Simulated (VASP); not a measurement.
## NbCrP: cell size against the level of theory

How close do the usual functionals, with and without dispersion, come to the cell of NbCrP? The levels: LDA, PBEsol, r2SCAN, r2SCAN + rVV10, PBEsol + D3(BJ), BLYP + D3(BJ) and AM05. The start is a computed cell from the Materials Project.

Main program and level: VASP 6.6.1; LDA, spin-polarised from a ferromagnetic start; plane waves and PAW (Nb_sv, Cr_pv, P), in the first sound run; inputs show where later runs differ.

**What experiment says.**

For NbCrP, orthorhombic TiNiSi-type (Sn-flux grown twinned crystal, 300 K), “First-order phase transition to a nonmagnetic ground state in nonsymmorphic NbCrP” (2020, arxiv:2011.03229) gives, by single-crystal x-ray diffraction: lattice constant a (a, Pnma setting) 6.2275 ± 0.0006 Å [twinned Sn-flux crystal, refined composition NbCr0.995P; room temperature]; lattice constant b (b, Pnma setting) 3.5255 ± 0.0003 Å [twinned Sn-flux crystal, refined composition NbCr0.995P; room temperature]; lattice constant c (c, Pnma setting) 7.3775 ± 0.0006 Å [twinned Sn-flux crystal, refined composition NbCr0.995P; room temperature].

Report form: the programs' logs are mostly left out.

## Step 1: The starting structure

Before any relaxation, the start is as follows. It takes space group Pnma (No. 62, orthorhombic). Conventional cell: a = 6.288 Å, b = 3.536 Å, c = 7.421 Å, α = 90.00°, β = 90.00°, γ = 90.00°. Nearest to Nb lie 5 P at 2.61 to 2.71 Å and 4 Cr at 2.83 to 2.86 Å. Cr has 4 P at 2.33 to 2.42 Å and 2 Cr at 2.69 Å and 4 Nb at 2.83 to 2.86 Å nearest. P has 4 Cr at 2.33 to 2.42 Å and 5 Nb at 2.61 to 2.71 Å nearest. Farther neighbours are not listed.

## Step 2: Relaxation with LDA

The start need not lie at this functional's minimum. ISIF = 3 frees volume, shape and positions, and EDIFFG sets the threshold on forces and stress at which the search stops. LDA, the lowest rung, knows the local density alone.

Input file INCAR:

```
SYSTEM = NbCrP
PREC = Accurate
ENCUT = 520
EDIFF = 1E-06
NELM = 100
ISMEAR = -1
SIGMA = 0.05
LREAL = .FALSE.
ALGO = Normal
GGA = CA
NBANDS = 87
ISPIN = 2
MAGMOM = 0 0 0 0 3 3 3 3 0 0 0 0
LASPH = .TRUE.
LMAXMIX = 4
LORBIT = 11
LWAVE = .FALSE.
LCHARG = .FALSE.
KPAR = 8
IBRION = 2
NSW = 60
ISIF = 3
EDIFFG = -0.01
```

Input file POSCAR:

```
NbCrP
1.0
    6.2884547106      0.0000000000      0.0000000000
    0.0000000000      3.5360822200      0.0000000000
    0.0000000000      0.0000000000      7.4213666007
Nb Cr P
4 4 4
Direct
    0.5300557600      0.2500000000      0.8267057800
    0.0300557600      0.2500000000      0.6732942200
    0.9699442400      0.7500000000      0.3267057700
    0.4699442400      0.7500000000      0.1732942300
    0.3570215600      0.7500000000      0.5622066200
    0.1429784400      0.2500000000      0.0622066200
    0.8570215600      0.7500000000      0.9377933800
    0.6429784400      0.2500000000      0.4377933800
    0.2699073200      0.2500000000      0.3705804100
    0.7699073200      0.2500000000      0.1294195900
    0.7300926800      0.7500000000      0.6294195900
    0.2300926800      0.7500000000      0.8705804100
```

Input file KPOINTS:

```
Automatic mesh
0
Gamma
4 6 3
0 0 0
```

Potentials, in the order of the species: Nb_sv, Cr_pv and P (PBE family, release 64).

Run with:

```
$ mpirun -np 8 vasp_std
```

Run time: 22 min. Hardware: 8 MPI ranks of AMD EPYC 9R45, shared host; peak memory 5 GiB; 2.8 h of CPU time.

The moments of the start collapse, so the state is non-magnetic; other starts or orders were not tried. The k-mesh is coarse for a metal. The PAW data sets were made with PBE, though LDA sets exist; this is a small mismatch. The run keeps the 8 symmetry operations of its start, so it cannot find a distortion of lower symmetry.

The steps of the relaxation (22 of 30):

```tsv
step	energy less that of the first step (eV)	largest force (eV/Å)	pressure (GPa)	volume (Å³)
1	0.0000	0.3139	-13.44	165.03
2	1.2170	0.4427	35.76	138.98
4	-0.3828	0.3456	-0.04	154.82
5	-0.3829	0.3428	0.31	154.62
7	-0.4169	0.2840	0.77	154.47
8	-0.4336	0.2127	-0.47	155.20
9	-0.4409	0.1558	-1.97	156.10
11	-0.4649	0.1459	0.33	154.72
12	-0.4684	0.1186	0.23	154.78
13	-0.4749	0.1133	0.00	154.96
15	-0.4778	0.0688	0.07	154.98
16	-0.4786	0.0534	0.21	154.92
18	-0.4791	0.0362	-0.24	155.16
19	-0.4794	0.0219	-0.12	155.08
20	-0.4795	0.0252	-0.05	155.03
22	-0.4796	0.0152	0.12	154.94
23	-0.4797	0.0165	0.08	154.99
24	-0.4797	0.0184	-0.03	155.08
26	-0.4797	0.0161	-0.02	155.02
27	-0.4797	0.0163	0.00	155.03
29	-0.4797	0.0134	-0.04	155.05
30	-0.4798	0.0083	-0.06	155.05
```

```tsv
conventional cell, symmetrised	before	after	change
a (Å)	6.288	6.072	-3.4 %
b (Å)	3.536	3.547	+0.3 %
c (Å)	7.421	7.199	-3.0 %
volume (Å³/atom)	13.75	12.92	-6.0 %
```

The atoms that moved most (Å, as changes of fractional coordinates times the final cell):

```tsv
atom	dx	dy	dz	length
Cr6	-0.059	0.000	-0.082	0.101
Cr7	0.059	0.000	0.082	0.101
Cr8	-0.059	0.000	0.082	0.101
Cr5	0.059	0.000	-0.082	0.101
P9	-0.038	0.000	-0.049	0.062
P10	-0.038	0.000	0.049	0.062
P12	0.038	0.000	-0.049	0.062
P11	0.038	0.000	0.049	0.062
```

The relaxed structure:

```cif
data_structure
_symmetry_space_group_name_H-M 'P 1'
_symmetry_Int_Tables_number 1
_cell_length_a 6.0725
_cell_length_b 3.5466
_cell_length_c 7.1992
_cell_angle_alpha 90.000
_cell_angle_beta 90.000
_cell_angle_gamma 90.000
_cell_volume 155.05
loop_
_atom_site_label
_atom_site_type_symbol
_atom_site_fract_x
_atom_site_fract_y
_atom_site_fract_z
_atom_site_occupancy
Nb1 Nb 0.53461 0.25000 0.82698 1
Nb2 Nb 0.03461 0.25000 0.67302 1
Nb3 Nb 0.96539 0.75000 0.32698 1
Nb4 Nb 0.46539 0.75000 0.17302 1
Cr5 Cr 0.36671 0.75000 0.55081 1
Cr6 Cr 0.13329 0.25000 0.05081 1
Cr7 Cr 0.86671 0.75000 0.94919 1
Cr8 Cr 0.63329 0.25000 0.44919 1
P9 P 0.26365 0.25000 0.36376 1
P10 P 0.76365 0.25000 0.13624 1
P11 P 0.73635 0.75000 0.63624 1
P12 P 0.23635 0.75000 0.86376 1
```

Numbers from this step:

| Property | Result |
| --- | --- |
| electrons | 120 |
| bands | 87 |
| irreducible k-points | 24 |
| symmetry operations | 8 |
| free energy (TOTEN) | -121.5517 eV |
| energy at zero smearing | -121.5007 eV |
| Fermi energy | 12.63 eV |
| pressure | -0.06229 GPa |
| metallic | yes |
| SCF cycles over all ionic steps | 242 |

The spin moment in the PAW sphere vanishes on all atoms.

It ends with a largest force of 0.008 eV/Å and a pressure of -0.06 GPa. The conventional cell has a = 6.072, b = 3.547 and c = 7.199 Å. The moments are lost on the way, which shrinks a magnet's cell; a magnetic solution may have been missed.

## Step 3: Relaxation with PBEsol

This step: PBEsol, spin-polarised from a ferromagnetic start; plane waves and PAW (Nb_sv, Cr_pv, P) (VASP 6.6.1).

PBEsol restores the gradient expansion of exchange and is tuned for the cells of solids.

INCAR: that of step 2 with these lines changed.

```diff
@@ -9,3 +9,3 @@
 ALGO = Normal
-GGA = CA
+GGA = PS
 NBANDS = 87
```

POSCAR is that of step 2.

KPOINTS is that of step 2.

Run with:

```
$ mpirun -np 8 vasp_std
```

Elapsed: 11 min, on 8 MPI ranks; peak memory 5.6 GiB; 89 min of CPU time.

The magnetic state follows from one typed start and may not be the lowest. The PAW data sets were made with PBE, which is usual practice but a small mismatch for other functionals.

Step by step:

```tsv
step	energy less that of the first step (eV)	largest force (eV/Å)	pressure (GPa)	volume (Å³)
1	0.0000	0.2372	-8.88	165.03
2	0.4195	0.2583	19.67	147.48
3	-0.1976	0.1995	-0.11	158.38
4	-0.1977	0.1979	0.10	158.25
5	-0.2053	0.1088	0.06	158.26
6	-0.2083	0.1375	0.04	158.28
7	-0.2123	0.0369	-0.13	158.38
8	-0.2126	0.0220	-0.20	158.41
9	-0.2127	0.0165	0.38	158.00
10	-0.2129	0.0181	0.18	158.17
11	-0.2132	0.0179	0.09	158.19
12	-0.2132	0.0232	0.08	158.19
13	-0.2133	0.0063	-0.09	158.33
```

```tsv
conventional cell, symmetrised	before	after	change
a (Å)	6.288	6.194	-1.5 %
b (Å)	3.536	3.498	-1.1 %
c (Å)	7.421	7.308	-1.5 %
volume (Å³/atom)	13.75	13.19	-4.1 %
```

The atoms that moved most (Å, as changes of fractional coordinates times the final cell):

```tsv
atom	dx	dy	dz	length
Cr8	-0.007	0.000	0.028	0.029
Cr6	-0.007	0.000	-0.028	0.029
Cr7	0.007	0.000	0.028	0.029
Cr5	0.007	0.000	-0.028	0.029
P11	0.005	0.000	0.022	0.023
P12	0.005	0.000	-0.022	0.023
P9	-0.005	0.000	-0.022	0.023
P10	-0.005	0.000	0.022	0.023
```

The relaxed structure:

```xyz
12
Lattice="6.1938 0.0000 0.0000 0.0000 3.4978 0.0000 0.0000 0.0000 7.3080" Properties=species:S:1:pos:R:3 pbc="T T T"
Nb    3.2958    0.8745    6.0473
Nb    0.1989    0.8745    4.9146
Nb    5.9949    2.6234    2.3934
Nb    2.8980    2.6234    1.2606
Cr    2.2187    2.6234    4.0810
Cr    0.8782    0.8745    0.4270
Cr    5.3156    2.6234    6.8810
Cr    3.9750    0.8745    3.2270
P     1.6667    0.8745    2.6857
P     4.7635    0.8745    0.9682
P     4.5271    2.6234    4.6222
P     1.4302    2.6234    6.3397
```

Numbers from this step:

| Quantity | Value |
| --- | --- |
| free energy (TOTEN) | -117.6071 eV |
| energy at zero smearing | -117.5622 eV |
| Fermi energy | 12.43 eV |
| pressure | -0.08671 GPa |
| moment of the cell, from the last line of the log | 4.701 μB |
| SCF cycles over all ionic steps | 122 |

Spin moment in the PAW sphere by atom:

```tsv
atom	spin moment in the PAW sphere (μB)
Nb1	0.00
Nb2	0.00
Nb3	0.00
Nb4	0.00
Cr5	1.12
Cr6	1.12
Cr7	1.12
Cr8	1.12
P9	-0.02
P10	-0.02
P11	-0.02
P12	-0.02
```

It ends at 13.19 Å³/atom, -4.1 % from the start, with -0.09 GPa left. The conventional cell has a = 6.194, b = 3.498 and c = 7.308 Å. The largest moment is 1.12 μB.

## Step 4: Relaxation with r2SCAN

This step: r2SCAN, spin-polarised from a ferromagnetic start; plane waves and PAW (Nb_sv, Cr_pv, P) (VASP 6.6.1).

r2SCAN adds the kinetic-energy density, costs more than a GGA and is run with LASPH.

INCAR: that of step 3 with these lines changed.

```diff
@@ -9,3 +9,4 @@
 ALGO = Normal
-GGA = PS
+METAGGA = R2SCAN
+LASPH = .TRUE.
 NBANDS = 87
@@ -13,3 +14,2 @@
 MAGMOM = 0 0 0 0 3 3 3 3 0 0 0 0
-LASPH = .TRUE.
 LMAXMIX = 4
```

POSCAR is that of step 3.

KPOINTS is that of step 3.

Run with:

```
$ mpirun -np 8 vasp_std
```

The job ended after 25 min (8 MPI ranks; peak memory 5.8 GiB; 3.3 h of CPU time).

Relaxation path:

```tsv
step	energy less that of the first step (eV)	largest force (eV/Å)	pressure (GPa)	volume (Å³)
1	0.0000	0.0796	-1.71	165.03
2	0.0102	0.0373	2.85	161.55
3	-0.0080	0.0474	0.05	163.62
4	-0.0083	0.0132	0.03	163.66
5	-0.0083	0.0181	0.01	163.67
6	-0.0083	0.0164	-0.02	163.67
7	-0.0084	0.0127	0.04	163.65
8	-0.0084	0.0117	0.06	163.63
9	-0.0084	0.0110	0.09	163.61
10	-0.0085	0.0119	0.07	163.62
11	-0.0085	0.0055	-0.03	163.71
```

```tsv
conventional cell, symmetrised	before	after	change
a (Å)	6.288	6.273	-0.2 %
b (Å)	3.536	3.525	-0.3 %
c (Å)	7.421	7.404	-0.2 %
volume (Å³/atom)	13.75	13.64	-0.8 %
```

The relaxed structure:

```cif
data_structure
_symmetry_space_group_name_H-M 'P 1'
_symmetry_Int_Tables_number 1
_cell_length_a 6.2735
_cell_length_b 3.5245
_cell_length_c 7.4040
_cell_angle_alpha 90.000
_cell_angle_beta 90.000
_cell_angle_gamma 90.000
_cell_volume 163.71
loop_
_atom_site_label
_atom_site_type_symbol
_atom_site_fract_x
_atom_site_fract_y
_atom_site_fract_z
_atom_site_occupancy
Nb1 Nb 0.53050 0.25000 0.82693 1
Nb2 Nb 0.03050 0.25000 0.67307 1
Nb3 Nb 0.96950 0.75000 0.32693 1
Nb4 Nb 0.46950 0.75000 0.17307 1
Cr5 Cr 0.35709 0.75000 0.56237 1
Cr6 Cr 0.14291 0.25000 0.06237 1
Cr7 Cr 0.85709 0.75000 0.93763 1
Cr8 Cr 0.64291 0.25000 0.43763 1
P9 P 0.26899 0.25000 0.37039 1
P10 P 0.76899 0.25000 0.12961 1
P11 P 0.73101 0.75000 0.62961 1
P12 P 0.23101 0.75000 0.87039 1
```

Spin moment in the PAW sphere by atom:

```tsv
atom	spin moment in the PAW sphere (μB)
Nb1	-0.10
Nb2	-0.10
Nb3	-0.10
Nb4	-0.10
Cr5	1.98
Cr6	1.98
Cr7	1.98
Cr8	1.98
P9	-0.05
P10	-0.05
P11	-0.05
P12	-0.05
```

It ends at 13.64 Å³/atom, -0.8 % from the start, with -0.03 GPa left. The conventional cell has a = 6.273, b = 3.525 and c = 7.404 Å. The largest moment is 1.98 μB.

## Step 5: Relaxation with r2SCAN + rVV10

This step: r2SCAN with rVV10, spin-polarised from a ferromagnetic start; plane waves and PAW (Nb_sv, Cr_pv, P) (VASP 6.6.1).

LUSE_VDW switches on a nonlocal correlation term for dispersion.

INCAR: that of step 4 with these lines changed.

```diff
@@ -10,2 +10,6 @@
 METAGGA = R2SCAN
+LUSE_VDW = .TRUE.
+IVDW_NL = 2
+BPARAM = 11.95
+CPARAM = 0.0093
 LASPH = .TRUE.
```

POSCAR is that of step 4.

KPOINTS is that of step 4.

Run with:

```
$ mpirun -np 8 vasp_std
```

Run time: 32 min. Hardware: 8 MPI ranks; peak memory 8 GiB.

Relaxation path:

```tsv
step	energy less that of the first step (eV)	largest force (eV/Å)	pressure (GPa)	volume (Å³)
1	0.0000	0.0788	-2.96	165.03
2	0.0356	0.0584	5.21	159.03
3	-0.0226	0.0453	0.03	162.68
4	-0.0225	0.0459	-0.03	162.73
5	-0.0228	0.0141	-0.06	162.75
6	-0.0228	0.0177	0.00	162.75
7	-0.0228	0.0160	-0.10	162.75
8	-0.0229	0.0129	0.17	162.57
9	-0.0229	0.0143	0.08	162.65
10	-0.0230	0.0083	0.05	162.67
```

```tsv
conventional cell, symmetrised	before	after	change
a (Å)	6.288	6.260	-0.4 %
b (Å)	3.536	3.518	-0.5 %
c (Å)	7.421	7.386	-0.5 %
volume (Å³/atom)	13.75	13.56	-1.4 %
```

Final coordinates:

```cif
data_structure
_symmetry_space_group_name_H-M 'P 1'
_symmetry_Int_Tables_number 1
_cell_length_a 6.2605
_cell_length_b 3.5180
_cell_length_c 7.3859
_cell_angle_alpha 90.000
_cell_angle_beta 90.000
_cell_angle_gamma 90.000
_cell_volume 162.67
loop_
_atom_site_label
_atom_site_type_symbol
_atom_site_fract_x
_atom_site_fract_y
_atom_site_fract_z
_atom_site_occupancy
Nb1 Nb 0.53028 0.25000 0.82696 1
Nb2 Nb 0.03028 0.25000 0.67304 1
Nb3 Nb 0.96972 0.75000 0.32696 1
Nb4 Nb 0.46972 0.75000 0.17304 1
Cr5 Cr 0.35707 0.75000 0.56232 1
Cr6 Cr 0.14293 0.25000 0.06232 1
Cr7 Cr 0.85707 0.75000 0.93768 1
Cr8 Cr 0.64293 0.25000 0.43768 1
P9 P 0.26915 0.25000 0.37040 1
P10 P 0.76915 0.25000 0.12960 1
P11 P 0.73085 0.75000 0.62960 1
P12 P 0.23085 0.75000 0.87040 1
```

It ends at 13.56 Å³/atom, -1.4 % from the start, with 0.05 GPa left. The conventional cell has a = 6.260, b = 3.518 and c = 7.386 Å. The largest moment is 1.95 μB. Against plain r2SCAN, the dispersion term moves a by -0.2 %, b by -0.2 % and c by -0.2 %.

## Step 6: Relaxation with PBEsol + D3(BJ)

This step: PBEsol with D3(BJ), spin-polarised from a ferromagnetic start; plane waves and PAW (Nb_sv, Cr_pv, P) (VASP 6.6.1).

A dispersion term adds the long-range attraction that semilocal functionals lack. D3 with Becke-Johnson damping keeps a finite attraction at short range.

INCAR: that of step 5 with these lines changed.

```diff
@@ -9,8 +9,4 @@
 ALGO = Normal
-METAGGA = R2SCAN
-LUSE_VDW = .TRUE.
-IVDW_NL = 2
-BPARAM = 11.95
-CPARAM = 0.0093
-LASPH = .TRUE.
+GGA = PS
+IVDW = 12
 NBANDS = 87
@@ -18,2 +14,3 @@
 MAGMOM = 0 0 0 0 3 3 3 3 0 0 0 0
+LASPH = .TRUE.
 LMAXMIX = 4
```

POSCAR is that of step 5.

KPOINTS is that of step 5.

Run with:

```
$ mpirun -np 8 vasp_std
```

The job ended after 25 min (8 MPI ranks; peak memory 5.9 GiB).

It ends at 12.73 Å³/atom, -7.4 % from the start, with -0.01 GPa left. The conventional cell has a = 6.049, b = 3.519 and c = 7.179 Å. The moments are lost on the way, which shrinks a magnet's cell; a magnetic solution may have been missed. Against plain PBEsol, the dispersion term moves a by -2.3 %, b by +0.6 % and c by -1.8 %.

## Step 7: Relaxation with BLYP + D3(BJ)

This step: BLYP with D3(BJ), spin-polarised from a ferromagnetic start; plane waves and PAW (Nb_sv, Cr_pv, P) (VASP 6.6.1).

BLYP comes from molecular chemistry and underbinds dense solids.

INCAR: that of step 6 with these lines changed.

```diff
@@ -9,4 +9,12 @@
 ALGO = Normal
-GGA = PS
+GGA = B5
+ALDAX = 1
+AGGAX = 1
+AGGAC = 1
+ALDAC = 0
 IVDW = 12
+VDW_S6 = 1
+VDW_S8 = 2.6996
+VDW_A1 = 0.4298
+VDW_A2 = 4.2359
 NBANDS = 87
```

POSCAR is that of step 6.

KPOINTS is that of step 6.

Run with:

```
$ mpirun -np 8 vasp_std
```

Wall time 16 min (8 MPI ranks); peak memory 5.8 GiB.

Spin moment in the PAW sphere by atom:

```tsv
atom	spin moment in the PAW sphere (μB)
Nb1	0.00
Nb2	0.00
Nb3	0.00
Nb4	0.00
Cr5	1.10
Cr6	1.10
Cr7	1.10
Cr8	1.10
P9	-0.02
P10	-0.02
P11	-0.02
P12	-0.02
```

It ends at 13.11 Å³/atom, -4.7 % from the start, with -0.07 GPa left. The conventional cell has a = 6.187, b = 3.485 and c = 7.296 Å. The largest moment is 1.10 μB.

## Step 8: Relaxation with AM05

This step: AM05, spin-polarised from a ferromagnetic start; plane waves and PAW (Nb_sv, Cr_pv, P) (VASP 6.6.1).

AM05 is built from the electron gas and the surface model, and does well on lattice constants.

INCAR: that of step 7 with these lines changed.

```diff
@@ -9,12 +9,3 @@
 ALGO = Normal
-GGA = B5
-ALDAX = 1
-AGGAX = 1
-AGGAC = 1
-ALDAC = 0
-IVDW = 12
-VDW_S6 = 1
-VDW_S8 = 2.6996
-VDW_A1 = 0.4298
-VDW_A2 = 4.2359
+GGA = AM
 NBANDS = 87
```

POSCAR is that of step 7.

KPOINTS is that of step 7.

Run with:

```
$ mpirun -np 8 vasp_std
```

The job ended after 15 min (8 MPI ranks; peak memory 5.7 GiB; 2.1 h of CPU time).

It ends at 13.10 Å³/atom, -4.8 % from the start, with -0.07 GPa left. The conventional cell has a = 6.188, b = 3.480 and c = 7.299 Å. The largest moment is 1.02 μB.

## Step 9: The cells as a table

This step: relaxed cells at several levels; plane waves and PAW (VASP 6.6.1).

This step runs nothing: it gathers the runs above.

Lengths are those of the conventional cell; cost is the wall time of each run, as given at its step, times its ranks, without the set-up around it. Results by level, by row:

```tsv
level	volume (Å³/atom)	change from the start (%)	a (Å)	b (Å)	c (Å)	largest site moment (μB)	cost (core minutes)
LDA	12.92	-6	6.072	3.547	7.199	0	174
PBEsol	13.19	-4.1	6.194	3.498	7.308	1.122	89.2
r2SCAN	13.64	-0.8	6.273	3.525	7.404	1.982	200
r2SCAN + rVV10	13.56	-1.4	6.26	3.518	7.386	1.954	253
PBEsol + D3(BJ)	12.73	-7.4	6.049	3.519	7.179	0	202
BLYP + D3(BJ)	13.11	-4.7	6.187	3.485	7.296	1.1	130
AM05	13.1	-4.8	6.188	3.48	7.299	1.017	123
```

## Step 10: Results

```yaml
volume_lda: 12.92 Å³/atom
volume_pbesol: 13.19 Å³/atom
volume_r2scan: 13.64 Å³/atom
volume_r2scan_rvv10: 13.56 Å³/atom
volume_pbesol_d3_bj: 12.73 Å³/atom
volume_blyp_d3_bj: 13.11 Å³/atom
volume_am05: 13.10 Å³/atom
```

What this shows: For NbCrP the levels give volumes between 12.73 Å³/atom (PBEsol + D3(BJ)) and 13.64 Å³/atom (r2SCAN), a spread of 7.1 %, while the cost of the finished runs spans a factor of 2.8. Within 1 % of experiment on every length: PBEsol, r2SCAN and r2SCAN + rVV10. The nearest, r2SCAN + rVV10, took 2.8 times the core time of PBEsol and lowers the largest miss from 0.94 to 0.53 %. Thermal and zero-point expansion, often some tenths of a per cent in length, bear on this order: with the measured lengths lowered by an assumed 0.4 % the nearest becomes PBEsol. The costs hold the number of ionic steps as well as the price of the functional. r2SCAN and r2SCAN + rVV10 ended with a moment of the cell far from the others (7.6 and 7.5 against about 4.6 μB), so in another magnetic state, which bears on the volume. LDA and PBEsol + D3(BJ) ended without moments and the others with them, so the comparison mixes magnetic states. Adding rVV10 to r2SCAN changes the volume by -0.6 % (a by -0.2 %, b by -0.2 % and c by -0.2 %). Adding D3(BJ) to PBEsol changes the volume by -3.5 % (a by -2.3 %, b by +0.6 % and c by -1.8 %). Within 0.02 Å all end in space group Pnma; the runs can't lower the symmetry of the start. The k-sampling is coarse for a metal, so the Fermi level, moments, pressures and the shape of the cell carry errors. Only the typed magnetic starts were tried, so the magnetic ground state may differ and with it the other results. The largest site moment differs between levels, from 0.00 μB (LDA) to 1.98 μB (r2SCAN); larger moments and larger volumes go together in magnets, so the two can't be judged apart. Each is a single relaxation on the plane waves of the start cell, so larger changes of volume carry a basis-set error that was not tested here.

Calculation against experiment:

| quantity | measured | LDA | PBEsol | r2SCAN | r2SCAN + rVV10 | PBEsol + D3(BJ) | BLYP + D3(BJ) | AM05 |
| --- | --- | --- | --- | --- | --- | --- | --- | --- |
| lattice constant a (Å) | 6.2275 | 6.072 (-2.5 %) | 6.194 (-0.5 %) | 6.273 (+0.7 %) | 6.260 (+0.5 %) | 6.049 (-2.9 %) | 6.187 (-0.7 %) | 6.188 (-0.6 %) |
| lattice constant b (Å) | 3.5255 | 3.547 (+0.6 %) | 3.498 (-0.8 %) | 3.525 (-0.0 %) | 3.518 (-0.2 %) | 3.519 (-0.2 %) | 3.485 (-1.1 %) | 3.480 (-1.3 %) |
| lattice constant c (Å) | 7.3775 | 7.199 (-2.4 %) | 7.308 (-0.9 %) | 7.404 (+0.4 %) | 7.386 (+0.1 %) | 7.179 (-2.7 %) | 7.296 (-1.1 %) | 7.299 (-1.1 %) |

Measured values from arxiv:2011.03229 (2020).

How well it matches: For the lattice constant a, of the levels listed nearest comes r2SCAN + rVV10 (+0.5 %) and farthest PBEsol + D3(BJ) (-2.9 %). For the lattice constant b, of the levels listed nearest comes r2SCAN (-0.0 %) and farthest AM05 (-1.3 %). For the lattice constant c, of the levels listed nearest comes r2SCAN + rVV10 (+0.1 %) and farthest PBEsol + D3(BJ) (-2.7 %). The magnetic state of these runs (an ordered one) need not be that of the sample, so the match is not graded. For lattice constants the calculation has a static lattice, without zero-point motion or thermal expansion (measured at up to 300 K).

[Lines on the potential files, build, host, timing and source positions are cut from VASP's logs without a mark.]

[Logs are printed without paths, hosts, clocks, repeated set-up lines and the standing remarks that a program may print on its own settings, such as how far it seeks lower states.]

[Hosts, paths, dates, database ids (printed as entryN), source tags and the programs' standing remarks are cut or masked in the printed files.]

[A measured line is paired with the nearest computed mode of its activity, which favours agreement.]

[In band tables of VASP the shares of atoms and orbitals are scaled to a sum of 1 inside the atoms' spheres.]
